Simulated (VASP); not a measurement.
# Mo59S121 (a cell with a defect) in VASP: a series of runs, part 2 of 2

VASP 6.6.1.

### Step 3. Single point, PBE

INCAR reads:

```
SYSTEM = Mo59S121
ALGO = Normal ; EDIFF = 1E-6
ENCUT = 400 ; GGA = PE
GGA_COMPAT = .False. ; ISIF = 2
ISMEAR = 0 ; LASPH = .True.
LCHARG = .False. ; LREAL = Auto
LUSENCCL = .False. ; LWAVE = .False.
NBANDS = 872 ; NELECT = 1550.0
NELM = 120 ; PREC = Accurate
SIGMA = 0.01
```

KPOINTS reads:

```
k-points
0
Gamma
  1 1 1
  0 0 0
```

POSCAR reads:

```
Mo59S121
1.0
   15.6116446600      0.0000001422      0.0000000000
   -0.0000001477     16.2240970400      0.0000000000
    0.0000000000      0.0000000000     12.0827026900
Mo S
59 121
Direct
   -0.0000794359      0.2224610859      0.2502622392
    0.0995805470      0.0559372610      0.2502461623
   -0.0002557992      0.1112932801      0.7502511962
    0.0997647271      0.2780166721      0.7502635352
   -0.0000203436      0.5558388959      0.2502564330
    0.0999029012      0.3889434550      0.2502598156
[... 172 lines left out ...]
    0.8012046824      0.7795476444      0.1195734756
    0.9000181080      0.9452657083      0.1199485418
```

Potentials or basis: VASP PAW PBE potentials, release 64 (Mo_sv, S).

The run is started by

```console
$ cat potpaw_PBE.64/Mo_sv/POTCAR potpaw_PBE.64/S/POTCAR > POTCAR
$ mpirun -np 1 vasp_gam > vasp.out
```

OUTCAR:

```text
SYSTEM = Mo59S121
   EDIFF = 1E-6
   ENCUT = 400
   GGA = PE
   ISIF = 2
   ISMEAR = 0
   LASPH = .True.
   LREAL = Auto
   NELECT = 1550.0
   NELM = 120
   PREC = Accurate

 ion  position               nearest neighbor table
   1  1.000  0.222  0.250- 164 2.39 160 2.39  66 2.39  62 2.39  67 2.39  63 2.39  53 3.11   2 3.12
                            49 3.12  13 3.12  48 3.12   6 3.12
   2  0.100  0.056  0.250-  62 2.39  66 2.39  79 2.39  83 2.39  90 2.39  86 2.39  14 3.11  21 3.11
                            49 3.12   9 3.12   1 3.12  13 3.12
   3  1.000  0.111  0.750-  65 2.39  61 2.39  60 2.39  64 2.39 162 2.39 158 2.39  51 3.12  12 3.12
                            59 3.12  50 3.12  15 3.12   4 3.12
   4  0.100  0.278  0.750-  69 2.39  73 2.39  84 2.39  88 2.39  60 2.39  64 2.39   7 3.12  16 3.12
                            19 3.12  15 3.12  51 3.12   3 3.12
   5  1.000  0.556  0.250- 168 2.39 172 2.39  75 2.39  71 2.39  74 2.39  70 2.39  52 3.07  17 3.10
                            10 3.12  57 3.12   6 3.12  53 3.13
   6  0.100  0.389  0.250-  74 2.39  98 2.39  94 2.39  70 2.39  67 2.39  63 2.39  18 3.11  53 3.11
                            13 3.12  17 3.12   1 3.12   5 3.12
   7  1.000  0.445  0.750- 166 2.39  68 2.39  72 2.39 170 2.39  69 2.39  73 2.39  55 3.12   4 3.12
                            19 3.12  51 3.12  54 3.12   8 3.12
[... 1257 lines left out ...]
    787       9.2127      0.00000
 [bands above 787 left out]

------------------------ aborting loop because EDIFF is reached ----------------------------------------

  FORCE on cell =-STRESS in cart. coord.  units (eV):
  Direction    XX          YY          ZZ          XY          YZ          ZX
  --------------------------------------------------------------------------------------
  -------------------------------------------------------------------------------------
  Total      114.2237360    112.8922565     56.1900378     -1.1802197      0.0089171     -0.0074640
  in kB       59.7989641     59.1019015     29.4168810     -0.6178744      0.0046683     -0.0039076
  external PRESSURE =      49.4392489 kB  Pullay stress =       0.0000000 kB

 VOLUME and BASIS-vectors are now :
 -----------------------------------------------------------------------------
  energy-cutoff  :      400.00
  volume of cell :     3060.37
      direct lattice vectors                 reciprocal lattice vectors
    15.611644660  0.000000142  0.000000000     0.064054750  0.000000001 -0.000000000
    -0.000000148 16.224097040  0.000000000    -0.000000001  0.061636712  0.000000000
     0.000000000  0.000000000 12.082702690     0.000000000 -0.000000000  0.082762940

 POSITION                                       TOTAL-FORCE (eV/Angst)
 -----------------------------------------------------------------------------------
     15.61040      3.60923      3.02384        -0.000109     -0.001018      0.000368
      1.55462      0.90753      3.02365         0.001276     -0.000598      0.000240
     15.60765      1.80563      9.06506        -0.000323      0.000360     -0.000114
      1.55749      4.51057      9.06521         0.000507      0.000914      0.000384
     15.61133      9.01798      3.02377        -0.004950      0.001693      0.000103
      1.55965      6.31026      3.02381         0.002662      0.000232      0.000224
[... 172 lines left out ...]
     12.50812     12.64746      1.44477        -0.000350     -0.000170      0.011375
     14.05076     15.33608      1.44930        -0.000385     -0.000125      0.013869
 -----------------------------------------------------------------------------------
    total drift:                                0.014188     -0.011105     -0.000543

  FREE ENERGIE OF THE ION-ELECTRON SYSTEM (eV)
  ---------------------------------------------------
  free  energy   TOTEN  =     -1305.9709446122 eV

  energy  without entropy=    -1305.9709446122  energy(sigma->0) =    -1305.97094461
```

OSZICAR:

```text
N       E                     dE             d eps       ncg     rms          rms(c)
DAV:   1     0.193794020807E+05    0.19379E+05   -0.83447E+05  1960   0.147E+03
DAV:   2     0.663931357551E+03   -0.18715E+05   -0.18227E+05  2136   0.456E+02
DAV:   3    -0.127288911143E+04   -0.19368E+04   -0.18657E+04  2152   0.128E+02
[... 13 lines left out ...]
DAV:  17    -0.130597091687E+04    0.50874E-05   -0.85615E-04  2224   0.377E-02    0.106E-01
DAV:  18    -0.130597093602E+04   -0.19147E-04   -0.31161E-04  2176   0.242E-02    0.722E-02
DAV:  19    -0.130597093833E+04   -0.23092E-05   -0.72695E-05  2232   0.128E-02    0.455E-02
DAV:  20    -0.130597094385E+04   -0.55152E-05   -0.17757E-05  2112   0.564E-03    0.260E-02
DAV:  21    -0.130597094461E+04   -0.76653E-06   -0.82562E-06  1904   0.419E-03
   1 F= -.13059709E+04 E0= -.13059709E+04  d E =-.289774E-29
```

Wall time 7.2 min (1 × NVIDIA H100 80GB with 1 thread of Intel Xeon Platinum 8481C at 2.70GHz (Sapphire Rapids), shared host); peak memory 2.3 GiB.

Results:

```
Free energy   : -1305.9709 eV
Largest force : 0.026 eV/Å
```

Levels at points of the mesh, in eV from the Fermi level:
```tsv
k point	band 772	band 773	band 774	band 775	band 776	band 777	band 778	band 779
(0.00, 0.00, 0.00)	-0.52	-0.42	-0.26	-0.18	0.08	0.47	1.00	1.02
```

Caveat: the k points lie up to 0.52 Å⁻¹ apart; the cell carries a net charge on a neutralising background, which shifts energy and pressure; the cell is charged against a uniform background, so pressure and absolute levels hang on convention.

### Step 4. Single point, PBE

INCAR reads:

```
SYSTEM = Mo59S121
ALGO     = Normal         ! electronic algorithm
EDIFF    = 1E-6           ! SCF threshold, eV
ENCUT    = 400            ! plane-wave cutoff, eV
GGA      = PE             ! functional
GGA_COMPAT= .False.      
ISIF     = 2              ! what is computed and relaxed
ISMEAR   = 0              ! smearing method
LASPH    = .True.         ! aspherical terms in the spheres
LCHARG   = .True.         ! write CHGCAR
LELF     = .True.         ! ELF
LREAL    = Auto         
LUSENCCL = .False.      
LVHAR    = .True.       
LWAVE    = .False.        ! write WAVECAR
NBANDS   = 872            ! bands
NELM     = 120            ! most SCF steps
PREC     = Accurate       ! precision mode
SIGMA    = 0.01           ! smearing width, eV
```

KPOINTS is that of step 3.

POSCAR reads:

```
Mo59S121
1.0
   15.6116446604      0.0000001412      0.0000000000
   -0.0000001467     16.2240970449      0.0000000000
    0.0000000000      0.0000000000     12.0827026882
Mo S
59 121
Direct
   -0.0000811139      0.2225011293      0.2498027692
    0.0995190869      0.0560499753      0.2497990823
   -0.0003665088      0.1111967615      0.7498044313
    0.0996552136      0.2778846664      0.7498097706
   -0.0001601991      0.5558650603      0.2498104786
    0.0998331782      0.3889975517      0.2498080967
[... 172 lines left out ...]
    0.8015460534      0.7797565752      0.1192864990
    0.9002567581      0.9454611236      0.1193419030
```

The run is started by

```console
$ cat potpaw_PBE.64/Mo_sv/POTCAR potpaw_PBE.64/S/POTCAR > POTCAR
$ mpirun -np 1 vasp_gam > vasp.out
```

Run time: 7.7 min. Hardware: 1 × NVIDIA H100 80GB with 1 thread of Intel Xeon Platinum 8481C at 2.70GHz (Sapphire Rapids), shared host; peak memory 2.4 GiB.

It converged, with:

| Item | Value |
| --- | --- |
| Free energy | -1289.9689 eV |
| Pressure | 6.3 GPa |
| Largest force | 0.035 eV/Å |

Stress tensor (GPa, compression positive):
```
 7.05 -0.04  0.00
-0.04  7.01  0.00
 0.00  0.00  4.75
```

Levels at points of the mesh, in eV from the Fermi level:
```
           k point  band 774  band 775  band 776  band 777  band 778  band 779
(0.00, 0.00, 0.00)     -0.43     -0.36     -0.15      0.28      0.76      0.78
```

Caveat: the k points lie up to 0.52 Å⁻¹ apart.

### Step 5. Single point, PBE

INCAR reads:

```
PREC     = Accurate       # precision mode
ENCUT    = 400            # plane-wave cutoff, eV
EDIFF    = 1E-6           # SCF threshold, eV
ISMEAR   = 0              # smearing method
SIGMA    = 0.01           # smearing width, eV
LREAL    = Auto         
LASPH    = True           # aspherical terms in the spheres
NELM     = 120            # most SCF steps
ALGO     = Normal         # electronic algorithm
ISIF     = 2              # what is computed and relaxed
LWAVE    = False          # write WAVECAR
LCHARG   = False          # write CHGCAR
GGA      = PE             # functional
NELECT   = 1550.0       
NBANDS   = 872            # bands
GGA_COMPAT= False        
LUSENCCL = False
```

KPOINTS reads:

```
regular mesh
0
Gamma
  1 1 1
```

POSCAR reads:

```
Mo59S121
1.0
   15.6116446604      0.0000001412      0.0000000000
   -0.0000001467     16.2240970449      0.0000000000
    0.0000000000      0.0000000000     12.0827026882
Mo S
59 121
Direct
   -0.0000794359      0.2224610859      0.2502622392
    0.0995805470      0.0559372610      0.2502461623
   -0.0002557992      0.1112932801      0.7502511962
    0.0997647271      0.2780166721      0.7502635352
   -0.0000203436      0.5558388959      0.2502564330
    0.0999029012      0.3889434550      0.2502598156
[... 172 lines left out ...]
    0.8012046824      0.7795476444      0.1195734756
    0.9000181080      0.9452657083      0.1199485418
```

The run is started by

```console
$ cat potpaw_PBE.64/Mo_sv/POTCAR potpaw_PBE.64/S/POTCAR > POTCAR
$ mpirun -np 1 vasp_gam > vasp.out
```

Run time: 7.2 min. Hardware: 1 × NVIDIA H100 80GB with 1 thread of Intel Xeon Platinum 8481C at 2.70GHz (Sapphire Rapids), shared host; peak memory 2.4 GiB.

It converged, with:

```
Free energy   : -1305.9709 eV
Largest force : 0.026 eV/Å
```

Levels at points of the mesh, in eV from the Fermi level:
| k point | band 771 | band 772 | band 773 | band 774 | band 775 | band 776 | band 777 | band 778 | band 779 | band 780 |
| --- | --- | --- | --- | --- | --- | --- | --- | --- | --- | --- |
| (0.00, 0.00, 0.00) | -0.56 | -0.52 | -0.42 | -0.26 | -0.18 | 0.08 | 0.47 | 1.00 | 1.02 | 1.11 |

Caveat: the k points lie up to 0.52 Å⁻¹ apart; the cell carries a net charge on a neutralising background, which shifts energy and pressure; the cell is charged against a uniform background, so pressure and absolute levels hang on convention.
